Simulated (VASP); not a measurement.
**Be4Au3 (a cell with a defect): single point with PBE**

Crystal: Be4Au3 (a cell with a defect).

```
CELL_PARAMETERS angstrom
4.67676 0.00000 0.00000
0.00000 4.67676 0.00000
0.00000 0.00000 4.67676
ATOMIC_POSITIONS crystal
Au 0.13249 0.17134 0.14507
Au 0.35889 0.86411 0.67880
Au 0.82620 0.63796 0.37142
Be 0.86028 0.79447 0.87159
Be 0.63108 0.13456 0.29362
Be 0.33954 0.65681 0.16653
Be 0.20937 0.36526 0.64225
```

```yaml
Program: VASP 6.6.1
Task: single point
Functional: PBE
Potentials_or_basis: VASP PAW PBE potentials, release 64 (Au, Be)
Cutoff: 520 eV
k_mesh: 3 × 3 × 3
Occupations: gaussian, width 0.1 eV
Spin: no spin polarisation
```

```
Pressure               : -7.2 GPa
Largest force          : 0.007 eV/Å
Band gap on the k mesh : none (metal or under the smearing width)
```

Forces in eV/Å, atoms in the order of the input:
```
Au   0.004  0.006 -0.001
Au   0.002 -0.005  0.004
Au  -0.003 -0.001 -0.006
Be   0.001 -0.002 -0.001
Be   0.000  0.000  0.001
Be  -0.002  0.001  0.004
Be  -0.001  0.001 -0.002
```

Stress tensor (GPa, compression positive):
```
-6.98 -1.28 -1.22
-1.28 -6.97  1.33
-1.22  1.33 -7.61
```

Levels at points of the mesh, in eV from the Fermi level:
| k point | band 18 | band 19 | band 20 | band 21 | band 22 | band 23 |
| --- | --- | --- | --- | --- | --- | --- |
| (0.00, 0.00, 0.00) | -2.61 | -0.87 | -0.86 | -0.83 | 1.29 | 3.80 |

Wall time 75 s on 1 thread of AMD EPYC 7R43 64-Core Processor (Zen 3), on a shared host, peak memory 0.17 GiB.

Caveat: the k mesh is coarse (spacing up to 0.45 Å⁻¹), so the values aren't converged. Spin-orbit coupling is left out, which matters for the levels of Au.
